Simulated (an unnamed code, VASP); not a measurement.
## SnO2 (Cassiterite): VASP beside the unnamed code

Aim: how closely do two programs agree when they are given the same cell, functional and k mesh? The cell is taken from a series of runs on this material, whose earlier steps may have relaxed, scaled, displaced or heated it; both programs get it as it stands.

Calculated with the unnamed code; plane waves, with VASP 6.6.1 beside it; HSE06.

**1. The structure**

The structure is tetragonal, space group P4_2/mnm (No. 136). The conventional cell has a = 4.643 Å, b = 4.643 Å, c = 3.123 Å, α = 90.00°, β = 90.00°, γ = 90.00°. Nearest to Sn lie 6 O at 2.00 to 2.02 Å. Nearest to O lie 3 Sn at 2.00 to 2.02 Å. Farther neighbours and most contacts between anions are not listed.

As a file:

```
Sn O
1.0
     4.64324    0.00000    0.00000
     0.00000    4.64324    0.00000
     0.00000    0.00000    3.12277
Sn O
2 4
Direct
  0.00000 0.00000 0.00000
  0.50000 0.50000 0.50000
  0.30427 0.30427 0.00000
  0.19573 0.80427 0.50000
  0.69573 0.69573 0.00000
  0.80427 0.19573 0.50000
```

**2. VASP: single point, HSE06**

With cell and atoms fixed, the geometry can't cause a difference; cores, projectors, grids and the points listed under the comparison can.

Lines of VASP's logs that name or quote its potential files are left out.

The run reads the wave functions of an earlier VASP run, which isn't shown here.

The input, INCAR:

```
SYSTEM = SnO2
PREC = Accurate
ENCUT = 520
EDIFF = 1E-06
NELM = 100
ISMEAR = 0
SIGMA = 0.01
LREAL = .FALSE.
ALGO = Normal
LHFCALC = .TRUE.
AEXX = 0.25
GGA = PE
HFSCREEN = 0.208
LASPH = .TRUE.
NBANDS = 32
PRECFOCK = Fast
LORBIT = 11
LWAVE = .FALSE.
LCHARG = .FALSE.
KPAR = 8
ISIF = 2
```

The input, POSCAR:

```
SnO2
1.0
    4.6432400000      0.0000000000      0.0000000000
    0.0000000000      4.6432400000      0.0000000000
    0.0000000000      0.0000000000      3.1227700000
Sn O
2 4
Direct
    0.0000000000      0.0000000000      0.0000000000
    0.5000000000      0.5000000000      0.5000000000
    0.3042738483      0.3042738483      0.0000000000
    0.1957261517      0.8042738483      0.5000000000
    0.6957261517      0.6957261517      0.0000000000
    0.8042738483      0.1957261517      0.5000000000
```

The input, KPOINTS:

```
Automatic mesh
0
Gamma
4 4 4
0 0 0
```

The projector-augmented-wave data sets are Sn_d and O (PBE family, release 64).

Launch:

```
mpirun -np 8 vasp_std
```

Numbers of over 12 decimals in the logs are rounded to 6 here.

Output:

```text
[banner, memory and clock lines left out]
running    8 mpi-ranks, on    1 nodes
 distrk:  each k-point on    1 cores,    8 groups
 distr:  one band on    1 cores,    1 groups

 POSCAR found type information on POSCAR SnO
 POSCAR found :  2 types and       6 ions
|                                                                             |
|           W    W    AA    RRRRR   N    N  II  N    N   GGGG   !!!           |
|           W    W   A  A   R    R  NN   N  II  NN   N  G    G  !!!           |
|           W    W  A    A  R    R  N N  N  II  N N  N  G       !!!           |
|           W WW W  AAAAAA  RRRRR   N  N N  II  N  N N  G  GGG   !            |
|           WW  WW  A    A  R   R   N   NN  II  N   NN  G    G                |
|           W    W  A    A  R    R  N    N  II  N    N   GGGG   !!!           |
|                                                                             |
|     For optimal performance we recommend to set                             |
|       NCORE = 2 up to number-of-cores-per-socket                            |
|     NCORE specifies how many cores store one orbital (NPAR=cpu/NCORE).      |
|     This setting can greatly improve the performance of VASP for DFT.       |
|     The default, NCORE=1 might be grossly inefficient on modern             |
|     multi-core architectures or massively parallel machines. Do your        |
|     Unfortunately you need to use the default for GW and RPA                |
|     calculations (for HF NCORE is supported but not extensively tested      |
|     yet).                                                                   |
|                                                                             |

 LDA part: xc-table for (Slater+PW92), standard interpolation
 found WAVECAR, reading the header
 POSCAR, INCAR and KPOINTS ok, starting setup
 FFT: planning ... GRIDC
 FFT: planning ... GRID_SOFT
 FFT: planning ... GRID
 reading WAVECAR
 the WAVECAR file was read successfully
 initial charge from wavefunction
 entering main loop
       N       E                     dE             d eps       ncg     rms          rms(c)
DAV:   1    -0.470783062688E+02   -0.47078E+02   -0.11239E+00  1464   0.970E+00    0.149E+00
DAV:   2    -0.471005919835E+02   -0.22286E-01   -0.96342E-02  1416   0.233E+00    0.126E+00
DAV:   3    -0.470976216720E+02    0.29703E-02   -0.62286E-03  1920   0.927E-01    0.851E-01
DAV:   4    -0.470970095281E+02    0.61214E-03   -0.16119E-03  1752   0.329E-01    0.522E-01
DAV:   5    -0.470967771277E+02    0.23240E-03   -0.15818E-04  1416   0.128E-01    0.309E-01
DAV:   6    -0.470966964453E+02    0.80682E-04   -0.57066E-05  1448   0.731E-02    0.183E-01
DAV:   7    -0.470966731678E+02    0.23278E-04   -0.14251E-05  1784   0.404E-02    0.110E-01
DAV:   8    -0.470966662091E+02    0.69587E-05   -0.45337E-06  1432   0.264E-02    0.665E-02
DAV:   9    -0.470966645729E+02    0.16362E-05   -0.18305E-06  1072   0.165E-02    0.401E-02
DAV:  10    -0.470966644186E+02    0.15430E-06   -0.15867E-06   968   0.116E-02
   1 F= -.47096664E+02 E0= -.47096664E+02  d E =-.357474E-25
```

Hardware: 8 MPI ranks of AMD EPYC 9R14 (Zen 4), shared host.

From OUTCAR (step 2):

```text
ion  position               nearest neighbor table
   1  0.000  0.000  0.000-   3 2.00   5 2.00   4 2.02   6 2.02   4 2.02   6 2.02   2 3.64   2 3.64
                             2 3.64   2 3.64   2 3.64   2 3.64   2 3.64   2 3.64
   2  0.500  0.500  0.500-   4 2.00   6 2.00   5 2.02   3 2.02   3 2.02   5 2.02   1 3.64   1 3.64
                             1 3.64   1 3.64   1 3.64   1 3.64   1 3.64   1 3.64
   3  0.304  0.304  0.000-   1 2.00   2 2.02   2 2.02
   4  0.196  0.804  0.500-   2 2.00   1 2.02   1 2.02
   5  0.696  0.696  0.000-   1 2.00   2 2.02   2 2.02
   6  0.804  0.196  0.500-   2 2.00   1 2.02   1 2.02

  LATTYP: Found a simple tetragonal cell.
 ALAT       =     4.6432400000
 C/A-ratio  =     0.6725411566

 Subroutine GETGRP returns: Found 16 space group operations
 (whereof  8 operations were pure point group operations)

The static configuration has the point symmetry D_2h.
 The point group associated with its full space group is D_4h.

 Found     18 irreducible k-points:

   k-points           NKPTS =     18   k-points in BZ     NKDIM =     64   number of bands    NBANDS=     32

   dimension x,y,z NGX =    36 NGY =   36 NGZ =   24
   dimension x,y,z NGXF=    72 NGYF=   72 NGZF=   48

   ENCUT  =  520.0 eV  38.22 Ry    6.18 a.u.   8.63  8.63  5.81*2*pi/ulx,y,z

   NELECT =      52.0000    total number of electrons

 k-points in reciprocal lattice and weights: Automatic mesh
   0.00000000  0.00000000  0.00000000       0.016
   0.25000000  0.00000000  0.00000000       0.062
   0.50000000  0.00000000  0.00000000       0.031
   0.25000000  0.25000000  0.00000000       0.062
   0.50000000  0.25000000  0.00000000       0.062
   0.50000000  0.50000000  0.00000000       0.016
   0.00000000  0.00000000  0.25000000       0.031
   0.25000000  0.00000000  0.25000000       0.125
   0.50000000  0.00000000  0.25000000       0.062
[...]
0.50000000  0.25000000  0.50000000       0.062
   0.50000000  0.50000000  0.50000000       0.016

  exchange ACFDT corr.  =         0.00000000  see jH, gK, PRB 81, 115126

 average (electrostatic) potential at core
       1 -92.3763       2 -92.3763       3 -60.8967       4 -60.8967       5 -60.8967
       6 -60.8967

 E-fermi :   5.5953

 k-point     1 :       0.0000    0.0000    0.0000
  band No.  band energies     occupation
    ...
     22       4.4903      2.00000
     23       4.4903      2.00000
     24       4.7265      2.00000
     25       4.7265      2.00000
     26       5.5251      2.00000
     27       9.2958      0.00000
     28      14.0867      0.00000
     29      14.0867      0.00000
     30      14.3915      0.00000
     31      18.1316      0.00000
    ...

 k-point     2 :       0.2500    0.0000    0.0000
  band No.  band energies     occupation
    ...
     22       4.0481      2.00000
     23       4.5056      2.00000
     24       4.5318      2.00000
     25       4.7811      2.00000
     26       5.2158      2.00000
     27      10.5383      0.00000
     28      13.8580      0.00000
     29      14.3800      0.00000
     30      14.7000      0.00000
     31      18.9479      0.00000
    ...

 k-point     3 :       0.5000    0.0000    0.0000
  band No.  band energies     occupation
    ...
     22       3.4320      2.00000
     23       4.5353      2.00000
     24       4.5353      2.00000
     25       4.9004      2.00000
     26       4.9004      2.00000
     27      12.6016      0.00000
     28      12.6016      0.00000
     29      14.9665      0.00000
     30      14.9665      0.00000
     31      19.5569      0.00000
    ...

  Total        7.0752332      7.0752332      8.5459712     -0.0000000      0.0000000      0.0000000
  in kB      168.3716917    168.3716917    203.3713370     -0.0000000      0.0000000      0.0000000
  external PRESSURE =     180.0382402 kB  Pullay stress =       0.0000000 kB

  energy-cutoff  :      520.00
  volume of cell :       67.33
      direct lattice vectors                 reciprocal lattice vectors
     4.643240000  0.000000000  0.000000000     0.215366856  0.000000000  0.000000000
     0.000000000  4.643240000  0.000000000     0.000000000  0.215366856  0.000000000
     0.000000000  0.000000000  3.122770000     0.000000000  0.000000000  0.320228515

 POSITION                                       TOTAL-FORCE (eV/Angst)
 -----------------------------------------------------------------------------------
      0.00000      0.00000      0.00000         0.000000      0.000000      0.000000
      2.32162      2.32162      1.56139         0.000000      0.000000      0.000000
      1.41282      1.41282      0.00000         0.042573      0.042573     -0.000000
      0.90880      3.73444      1.56139        -0.042573      0.042573      0.000000
      3.23042      3.23042      0.00000        -0.042573     -0.042573      0.000000
      3.73444      0.90880      1.56139         0.042573     -0.042573      0.000000
 -----------------------------------------------------------------------------------
    total drift:                                0.000010      0.000007     -0.000003

  FREE ENERGIE OF THE ION-ELECTRON SYSTEM (eV)
  ---------------------------------------------------
  free  energy   TOTEN  =       -47.0966644186 eV

  energy  without entropy=      -47.0966644186  energy(sigma->0) =      -47.09666442

 total charge
# of ion       s       p       d       tot
------------------------------------------
    1        0.863   1.201  10.480  12.544
    2        0.863   1.201  10.480  12.544
    3        1.563   3.597   0.000   5.160
    4        1.563   3.597   0.000   5.160
    5        1.563   3.597   0.000   5.160
    6        1.563   3.597   0.000   5.160
--------------------------------------------------
tot          7.977  16.789  20.960  45.727

[... 3 further parts left out ...]
```

The run ends at a pressure of 18.00 GPa, with forces up to 0.060 eV/Å.

(Continued in part 2 of 2.)

[Lines on the potential files, build, host, timing and source positions are cut from VASP's logs without a mark.]

[Logs are printed without paths, hosts, clocks, repeated set-up lines and the standing remarks that a program may print on its own settings, such as how far it seeks lower states.]

[Hosts, paths, dates, database ids (printed as entryN), source tags and the programs' standing remarks are cut or masked in the printed files.]

[VASP runs that did not converge can be left out without a line of their own.]
